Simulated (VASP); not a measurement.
# Gap, carriers and strain in K2Se

The runs below take K2Se at its given cell and follow the band edges through several levels. The start is a cell from a database of measured crystal structures.

Method: LDA; plane waves and PAW (K_sv, Se), in the first sound run; inputs show where later runs differ, in VASP 6.6.1.

**1. The structure**

Symmetry: Fm-3m, No. 225, cubic system. The conventional cell has a = 7.676 Å, b = 7.676 Å, c = 7.676 Å, α = 90.00°, β = 90.00°, γ = 90.00°. K has 4 Se at 3.32 Å nearest. Se has 8 K at 3.32 Å nearest. Farther neighbours and most contacts between anions are not listed.

Structure file:

```
K Se
1.0
     0.00000    3.83800    3.83800
     3.83800    0.00000    3.83800
     3.83800    3.83800    0.00000
K Se
2 1
Direct
  0.25000 0.25000 0.25000
  0.75000 0.75000 0.75000
  0.00000 0.00000 0.00000
```

**2. Relaxation of the atoms**

The cell is kept as given; the atoms are relaxed first, so that no residual force shifts the band edges.

Contents of INCAR:

```
SYSTEM = K2Se
PREC = Accurate
ENCUT = 400
EDIFF = 1E-06
NELM = 100
ISMEAR = 0
SIGMA = 0.02
LREAL = .FALSE.
ALGO = Normal
GGA = CA
NBANDS = 18
LORBIT = 11
LWAVE = .FALSE.
LCHARG = .FALSE.
KPAR = 4
IBRION = 2
NSW = 40
ISIF = 2
EDIFFG = -0.005
```

Contents of POSCAR:

```
K2Se
1.0
    0.0000000000      3.8380000000      3.8380000000
    3.8380000000      0.0000000000      3.8380000000
    3.8380000000      3.8380000000      0.0000000000
K Se
2 1
Direct
    0.2500000000      0.2500000000      0.2500000000
    0.7500000000      0.7500000000      0.7500000000
    0.0000000000      0.0000000000      0.0000000000
```

Contents of KPOINTS:

```
Automatic mesh
0
Gamma
6 6 6
0 0 0
```

Potentials, in the order of the species: K_sv and Se (LDA family, release 64).

Command:

```console
> mpirun -np 4 vasp_std
```

Output:

```text
[banner, memory and clock lines left out]
running    4 mpi-ranks, on    1 nodes
 distrk:  each k-point on    1 cores,    4 groups
 distr:  one band on    1 cores,    1 groups

 POSCAR found type information on POSCAR K Se
 POSCAR found :  2 types and       3 ions
 LDA part: xc-table for (Slater(with rela. corr.)+CA(PZ))
 , standard interpolation
 POSCAR, INCAR and KPOINTS ok, starting setup
 FFT: planning ... GRIDC
 FFT: planning ... GRID_SOFT
 FFT: planning ... GRID
 WAVECAR not read
 entering main loop
       N       E                     dE             d eps       ncg     rms          rms(c)
DAV:   1     0.136373501837E+03    0.13637E+03   -0.94309E+03   576   0.934E+02
DAV:   2     0.682042234268E+00   -0.13569E+03   -0.13187E+03   638   0.298E+02
DAV:   3    -0.106677003699E+02   -0.11350E+02   -0.11319E+02  1072   0.628E+01
DAV:   4    -0.109178873632E+02   -0.25019E+00   -0.25008E+00   810   0.889E+00
DAV:   5    -0.109266319668E+02   -0.87446E-02   -0.87441E-02   942   0.117E+00    0.503E+00
DAV:   6    -0.997089627357E+01    0.95574E+00   -0.24343E+00   756   0.609E+00    0.408E+00
DAV:   7    -0.986758256252E+01    0.10331E+00   -0.84792E-01   746   0.291E+00    0.283E+00
DAV:   8    -0.987942626196E+01   -0.11844E-01   -0.27812E-01   632   0.216E+00    0.123E+00
DAV:   9    -0.986035368348E+01    0.19073E-01   -0.78128E-02   668   0.892E-01    0.426E-01
DAV:  10    -0.986123878967E+01   -0.88511E-03   -0.60590E-03   730   0.329E-01    0.108E-01
DAV:  11    -0.986119543749E+01    0.43352E-04   -0.99272E-04   804   0.939E-02    0.112E-01
DAV:  12    -0.986121528077E+01   -0.19843E-04   -0.10803E-04   680   0.447E-02    0.550E-02
DAV:  13    -0.986120661964E+01    0.86611E-05   -0.55441E-05   594   0.260E-02    0.743E-03
DAV:  14    -0.986120719594E+01   -0.57630E-06   -0.20889E-06   602   0.990E-03
   1 F= -.98612072E+01 E0= -.98612072E+01  d E =-.986121E+01
 curvature:   0.00 expect dE= 0.000E+00 dE for cont linesearch  0.000E+00
 trial: gam= 0.00000 g(F)=  0.447E-48 g(S)=  0.000E+00 ort = 0.000E+00 (trialstep = 0.100E+01)
 search vector abs. value=  0.100E-09
 reached required accuracy - stopping structural energy minimisation
```

Run time: 15 s. Hardware: 4 MPI ranks of AMD EPYC 7R43, shared host; peak memory 0.58 GiB.

The logs omit lines about the potential files and the build; timing stands in the text.

OUTCAR, selected parts (step 2):

```text
ion  position               nearest neighbor table
   1  0.250  0.250  0.250-
   2  0.750  0.750  0.750-
   3  0.000  0.000  0.000-

  LATTYP: Found a face centered cubic cell.
 ALAT       =     7.6760000000

 Subroutine GETGRP returns: Found 48 space group operations
 (whereof 48 operations were pure point group operations)

The static configuration has the point symmetry O_h .

 Found     16 irreducible k-points:

   k-points           NKPTS =     16   k-points in BZ     NKDIM =     16   number of bands    NBANDS=     18

   dimension x,y,z NGX =    36 NGY =   36 NGZ =   36
   dimension x,y,z NGXF=    72 NGYF=   72 NGZF=   72

   ENCUT  =  400.0 eV  29.40 Ry    5.42 a.u.   8.85  8.85  8.85*2*pi/ulx,y,z

   NELECT =      24.0000    total number of electrons

 k-points in reciprocal lattice and weights: Automatic mesh
   0.00000000  0.00000000  0.00000000       0.005
   0.16666667  0.00000000  0.00000000       0.037
   0.33333333  0.00000000  0.00000000       0.037
   0.50000000  0.00000000  0.00000000       0.019
   0.16666667  0.16666667  0.00000000       0.028
   0.33333333  0.16666667  0.00000000       0.111
   0.50000000  0.16666667  0.00000000       0.111
  -0.33333333  0.16666667  0.00000000       0.111
  -0.16666667  0.16666667  0.00000000       0.056
[...]
-0.33333333  0.33333333  0.16666667       0.111
  -0.33333333  0.50000000  0.16666667       0.056

 average (electrostatic) potential at core
       1 -36.7422       2 -36.7422       3 -62.5830

 E-fermi :  -0.7746

 k-point     1 :       0.0000    0.0000    0.0000
  band No.  band energies     occupation
    ...
      8     -13.4362      2.00000
      9     -10.9300      2.00000
     10      -1.0104      2.00000
     11      -1.0104      2.00000
     12      -1.0104      2.00000
     13       1.0355      0.00000
     14       4.2793      0.00000
     15       4.2793      0.00000
     16       6.2928      0.00000
     17       6.2928      0.00000
    ...

 k-point     2 :       0.1667    0.0000    0.0000
  band No.  band energies     occupation
    ...
      8     -13.4504      2.00000
      9     -10.8835      2.00000
     10      -1.2422      2.00000
     11      -0.9837      2.00000
     12      -0.9837      2.00000
     13       1.6191      0.00000
     14       4.2945      0.00000
     15       4.2945      0.00000
     16       5.6686      0.00000
     17       6.2283      0.00000
    ...

 k-point     3 :       0.3333    0.0000    0.0000
  band No.  band energies     occupation
    ...
      8     -13.4879      2.00000
      9     -10.7958      2.00000
     10      -1.4956      2.00000
     11      -0.9304      2.00000
     12      -0.9304      2.00000
     13       2.6483      0.00000
     14       4.3983      0.00000
     15       4.3983      0.00000
     16       4.5469      0.00000
     17       6.0417      0.00000
    ...

  Total       -1.0143336     -1.0143336     -1.0143336     -0.0000000     -0.0000000      0.0000000
  in kB      -14.3729688    -14.3729688    -14.3729688     -0.0000000     -0.0000000      0.0000000
  external PRESSURE =     -14.3729688 kB  Pullay stress =       0.0000000 kB

  energy-cutoff  :      400.00
  volume of cell :      113.07
      direct lattice vectors                 reciprocal lattice vectors
     0.000000000  3.838000000  3.838000000    -0.130276186  0.130276186  0.130276186
     3.838000000  0.000000000  3.838000000     0.130276186 -0.130276186  0.130276186
     3.838000000  3.838000000  0.000000000     0.130276186  0.130276186 -0.130276186

 POSITION                                       TOTAL-FORCE (eV/Angst)
 -----------------------------------------------------------------------------------
      1.91900      1.91900      1.91900         0.000000      0.000000      0.000000
      5.75700      5.75700      5.75700        -0.000000     -0.000000     -0.000000
      0.00000      0.00000      0.00000         0.000000      0.000000      0.000000
 -----------------------------------------------------------------------------------
    total drift:                                0.000000      0.000000      0.000000

  FREE ENERGIE OF THE ION-ELECTRON SYSTEM (eV)
  ---------------------------------------------------
  free  energy   TOTEN  =        -9.8612071959 eV

  energy  without entropy=       -9.8612071959  energy(sigma->0) =       -9.86120720

 reached required accuracy - stopping structural energy minimisation

 total charge
# of ion       s       p       d       tot
------------------------------------------
    1        1.965   5.555   0.033   7.553
    2        1.965   5.555   0.033   7.553
    3        1.438   2.396   0.001   3.835
--------------------------------------------------
tot          5.368  13.506   0.066  18.941

[... 3 further parts left out ...]
```

The gap is read on the k-mesh alone, so it is an upper bound where the band edges lie off the mesh. The run keeps the 48 symmetry operations of its start, so it cannot find a distortion of lower symmetry.

The forces vanish from the start, and no atom moves.

Numbers from this step:

```yaml
scf_cycles: 14
electrons: 24
bands: 18
irreducible_k_points: 16
symmetry_operations: 48
free_energy_toten: -9.861 eV
fermi_energy: -0.7746 eV
pressure: -1.437 GPa
metallic: no
valence_top_at_k: 0.5, 0.5, 0
conduction_bottom_at_k: 0, 0, 0
least_direct_gap_at_k: 0, 0, 0
gap_on_the_k_mesh: 1.905 eV
least_direct_gap_on_the_k_mesh: 2.046 eV
```

**3. Bands on a dense mesh**

A dense even mesh and a path are solved together, since either alone can miss a band edge.

INCAR: that of step 2 with these lines changed.

```diff
@@ -10,3 +10,3 @@
 GGA = CA
-NBANDS = 18
+NBANDS = 25
 LORBIT = 11
@@ -15,5 +15,2 @@
 KPAR = 4
-IBRION = 2
-NSW = 40
 ISIF = 2
-EDIFFG = -0.005
```

POSCAR is that of step 2.

Contents of KPOINTS:

```
Automatic mesh
0
Gamma
10 10 10
0 0 0
```

Contents of KPOINTS_OPT:

```
Line mode
24
Line-mode
Reciprocal
  0.00000000   0.00000000   0.00000000 GAMMA
  0.50000000   0.00000000   0.50000000 X

  0.50000000   0.00000000   0.50000000 X
  0.50000000   0.25000000   0.75000000 W

  0.50000000   0.25000000   0.75000000 W
  0.37500000   0.37500000   0.75000000 K

  0.37500000   0.37500000   0.75000000 K
  0.00000000   0.00000000   0.00000000 GAMMA

  0.00000000   0.00000000   0.00000000 GAMMA
  0.50000000   0.50000000   0.50000000 L

  0.50000000   0.50000000   0.50000000 L
  0.62500000   0.25000000   0.62500000 U

  0.62500000   0.25000000   0.62500000 U
  0.50000000   0.25000000   0.75000000 W

  0.50000000   0.25000000   0.75000000 W
  0.50000000   0.50000000   0.50000000 L

  0.50000000   0.50000000   0.50000000 L
  0.37500000   0.37500000   0.75000000 K

  0.62500000   0.25000000   0.62500000 U
  0.50000000   0.00000000   0.50000000 X
```

Command:

```console
> mpirun -np 4 vasp_std
```

Output:

```text
[... set-up lines as in an earlier step ...]
 entering main loop
       N       E                     dE             d eps       ncg     rms          rms(c)
DAV:   1     0.135975913546E+03    0.13598E+03   -0.90546E+03  2350   0.675E+02
DAV:   2    -0.425124908114E+00   -0.13640E+03   -0.13131E+03  2774   0.235E+02
DAV:   3    -0.107048783209E+02   -0.10280E+02   -0.10227E+02  4393   0.449E+01
DAV:   4    -0.109199221223E+02   -0.21504E+00   -0.21490E+00  3220   0.627E+00
DAV:   5    -0.109266083499E+02   -0.66862E-02   -0.66857E-02  3756   0.805E-01    0.503E+00
DAV:   6    -0.997239697792E+01    0.95421E+00   -0.15009E+00  3297   0.438E+00    0.427E+00
DAV:   7    -0.986992316574E+01    0.10247E+00   -0.59878E-01  3103   0.208E+00    0.265E+00
DAV:   8    -0.987151084277E+01   -0.15877E-02   -0.15352E-01  2744   0.130E+00    0.655E-01
DAV:   9    -0.986008100844E+01    0.11430E-01   -0.55116E-02  2835   0.616E-01    0.222E-01
DAV:  10    -0.986185381461E+01   -0.17728E-02   -0.75425E-03  2792   0.289E-01    0.113E-01
DAV:  11    -0.986118784995E+01    0.66596E-03   -0.31203E-03  2837   0.151E-01    0.523E-02
DAV:  12    -0.986121755828E+01   -0.29708E-04   -0.29948E-04  3148   0.505E-02    0.399E-02
DAV:  13    -0.986122500616E+01   -0.74479E-05   -0.63354E-05  2863   0.197E-02    0.769E-03
DAV:  14    -0.986122372656E+01    0.12796E-05   -0.98259E-06  2843   0.906E-03    0.357E-03
DAV:  15    -0.986122380008E+01   -0.73523E-07   -0.59246E-07  2011   0.239E-03
   1 F= -.98612238E+01 E0= -.98612238E+01  d E =-.797243E-11
 Start KPOINTS_OPT (optional k-point list driver)
k-point batch [1-47\240]
       N       E                     dE             ncg
DAV:   1    -0.774810971665E+04   -0.27922E+05     2350
DAV:   2    -0.140744579381E+05   -0.63263E+04     2793
DAV:   3    -0.145562627300E+05   -0.48180E+03     4388
DAV:   4    -0.145697211984E+05   -0.13458E+02     3296
DAV:   5    -0.145701755986E+05   -0.45440E+00     3844
DAV:   6    -0.145701827663E+05   -0.71677E-02     3314
DAV:   7    -0.145701828220E+05   -0.55728E-04     3852
DAV:   8    -0.145701828231E+05   -0.10403E-05     2858
DAV:   9    -0.145701828231E+05   -0.88266E-07     2532
[...]
k-point batch [236-240\240]
       N       E                     dE             ncg
DAV:   1     0.218511788557E+05   -0.36473E+04      258
DAV:   2     0.212056428989E+05   -0.64554E+03      295
DAV:   3     0.211556752260E+05   -0.49968E+02      492
DAV:   4     0.211546777301E+05   -0.99750E+00      348
DAV:   5     0.211546451442E+05   -0.32586E-01      420
DAV:   6     0.211546449465E+05   -0.19773E-03      348
DAV:   7     0.211546449427E+05   -0.37531E-05      420
DAV:   8     0.211546449427E+05   -0.57746E-07      284
```

Elapsed: 2 min, on 4 MPI ranks; peak memory 0.95 GiB; 7.6 min of CPU time.

OUTCAR, selected parts (step 3):

```text
The static configuration has the point symmetry O_h .

 Found     47 irreducible k-points:

   k-points           NKPTS =     47   k-points in BZ     NKDIM =     47   number of bands    NBANDS=     25

   NELECT =      24.0000    total number of electrons

 E-fermi :  -0.7864

 k-point     1 :       0.0000    0.0000    0.0000
  band No.  band energies     occupation
    ...
      8     -13.4366      2.00000
      9     -10.9298      2.00000
     10      -1.0103      2.00000
     11      -1.0103      2.00000
     12      -1.0103      2.00000
     13       1.0355      0.00000
     14       4.2792      0.00000
     15       4.2792      0.00000
     16       6.2927      0.00000
     17       6.2927      0.00000
    ...

 k-point     2 :       0.1000    0.0000    0.0000
  band No.  band energies     occupation
    ...
      8     -13.4418      2.00000
      9     -10.9118      2.00000
     10      -1.1131      2.00000
     11      -1.0000      2.00000
     12      -1.0000      2.00000
     13       1.2705      0.00000
     14       4.2822      0.00000
     15       4.2822      0.00000
     16       6.0188      0.00000
     17       6.3535      0.00000
    ...

  Total       -1.0131914     -1.0131914     -1.0131914     -0.0000000      0.0000000      0.0000000
  in kB      -14.3567836    -14.3567836    -14.3567836     -0.0000000      0.0000000      0.0000000
  external PRESSURE =     -14.3567836 kB  Pullay stress =       0.0000000 kB

 POSITION                                       TOTAL-FORCE (eV/Angst)
 -----------------------------------------------------------------------------------
      1.91900      1.91900      1.91900         0.000000      0.000000      0.000000
      5.75700      5.75700      5.75700        -0.000000     -0.000000     -0.000000
      0.00000      0.00000      0.00000        -0.000000     -0.000000     -0.000000
 -----------------------------------------------------------------------------------
    total drift:                                0.000000      0.000000      0.000000

  FREE ENERGIE OF THE ION-ELECTRON SYSTEM (eV)
  ---------------------------------------------------
  free  energy   TOTEN  =        -9.8612238001 eV

  energy  without entropy=       -9.8612238001  energy(sigma->0) =       -9.86122380

[... 7 parts as in an earlier step ...]

[... 6 further parts left out ...]
```

Numbers from this step:

| Item | Value |
| --- | --- |
| SCF cycles | 15 |
| bands | 25 |
| irreducible k-points | 47 |
| Fermi energy | -0.7864 eV |
| pressure | -1.436 GPa |
| least gap on mesh and path | 1.904 eV |
| least direct gap on mesh and path | 2.046 eV |

The electronic bands at the labelled points (eV, zero at the valence-band top; v1 is the highest filled band, c1 the lowest empty one):

```
          point     v3     v2     v1    c1    c2    c3    c4
              Γ  -0.14  -0.14  -0.14  1.90  5.15  5.15  7.16
0.48 of the way  -0.60  -0.07  -0.07  3.22  4.62  5.54  5.92
              X  -0.81   0.00   0.00  3.19  4.74  6.20  6.33
0.48 of the way  -0.71  -0.12  -0.01  3.29  4.89  5.94  6.39
              W  -0.42  -0.42  -0.02  3.43  5.33  5.33  6.14
0.48 of the way  -0.55  -0.30  -0.02  3.43  5.07  5.64  6.17
              K  -0.60  -0.24   0.00  3.44  4.94  5.93  6.21
0.52 of the way  -0.54  -0.13  -0.07  3.32  5.00  5.16  6.34
              Γ  -0.14  -0.14  -0.14  1.90  5.15  5.15  7.16
0.48 of the way  -0.51  -0.09  -0.09  2.94  5.20  5.20  6.08
              L  -0.70  -0.03  -0.03  4.28  4.51  5.36  5.36
0.52 of the way  -0.60  -0.21  -0.02  3.90  4.74  5.60  5.62
              U  -0.60  -0.24   0.00  3.44  4.94  5.93  6.21
0.48 of the way  -0.56  -0.29  -0.01  3.44  5.05  5.67  6.18
              W  -0.42  -0.42  -0.02  3.43  5.33  5.33  6.14
0.48 of the way  -0.56  -0.26  -0.02  3.80  4.88  5.54  5.71
              L  -0.70  -0.03  -0.03  4.28  4.51  5.36  5.36
0.48 of the way  -0.61  -0.19  -0.02  3.96  4.69  5.58  5.59
              K  -0.60  -0.24   0.00  3.44  4.94  5.93  6.21
      jump to U  -0.60  -0.24   0.00  3.44  4.94  5.93  6.21
0.48 of the way  -0.75  -0.08   0.00  3.26  4.82  6.16  6.23
              X  -0.81   0.00   0.00  3.19  4.74  6.20  6.33
```

Of the projections kept (K, Se), the largest for each band there; the rest of the weight can lie on other orbitals:

```
point       v3       v2       v1      c1       c2      c3       c4
    Γ  Se 0.93  Se 0.93  Se 0.93  K 0.51   K 0.94  K 0.94   K 0.71
    X  Se 0.90  Se 0.92  Se 0.92  K 0.91   K 0.91  K 1.00  Se 0.65
    W  Se 0.91  Se 0.91  Se 0.91  K 0.79   K 0.70  K 0.70   K 0.86
    K  Se 0.90  Se 0.90  Se 0.92  K 0.79   K 0.76  K 0.50   K 0.90
    Γ  Se 0.93  Se 0.93  Se 0.93  K 0.51   K 0.94  K 0.94   K 0.71
    L  Se 0.88  Se 0.93  Se 0.93  K 0.68  Se 0.61  K 0.91   K 0.91
```

At this level the gap is 1.90 eV.

On this path the gap is indirect, 1.90 eV, with the valence top at X and the conduction bottom at Γ. The least direct gap is 2.05 eV.

(Part 1 of 8 ends here.)

[Lines on the potential files, build, host, timing and source positions are cut from VASP's logs without a mark.]

[Logs are printed without paths, hosts, clocks, repeated set-up lines and the standing remarks that a program may print on its own settings, such as how far it seeks lower states.]

[Hosts, paths, dates, database ids (printed as entryN), source tags and the programs' standing remarks are cut or masked in the printed files.]

[In band tables of VASP the shares of atoms and orbitals are scaled to a sum of 1 inside the atoms' spheres.]
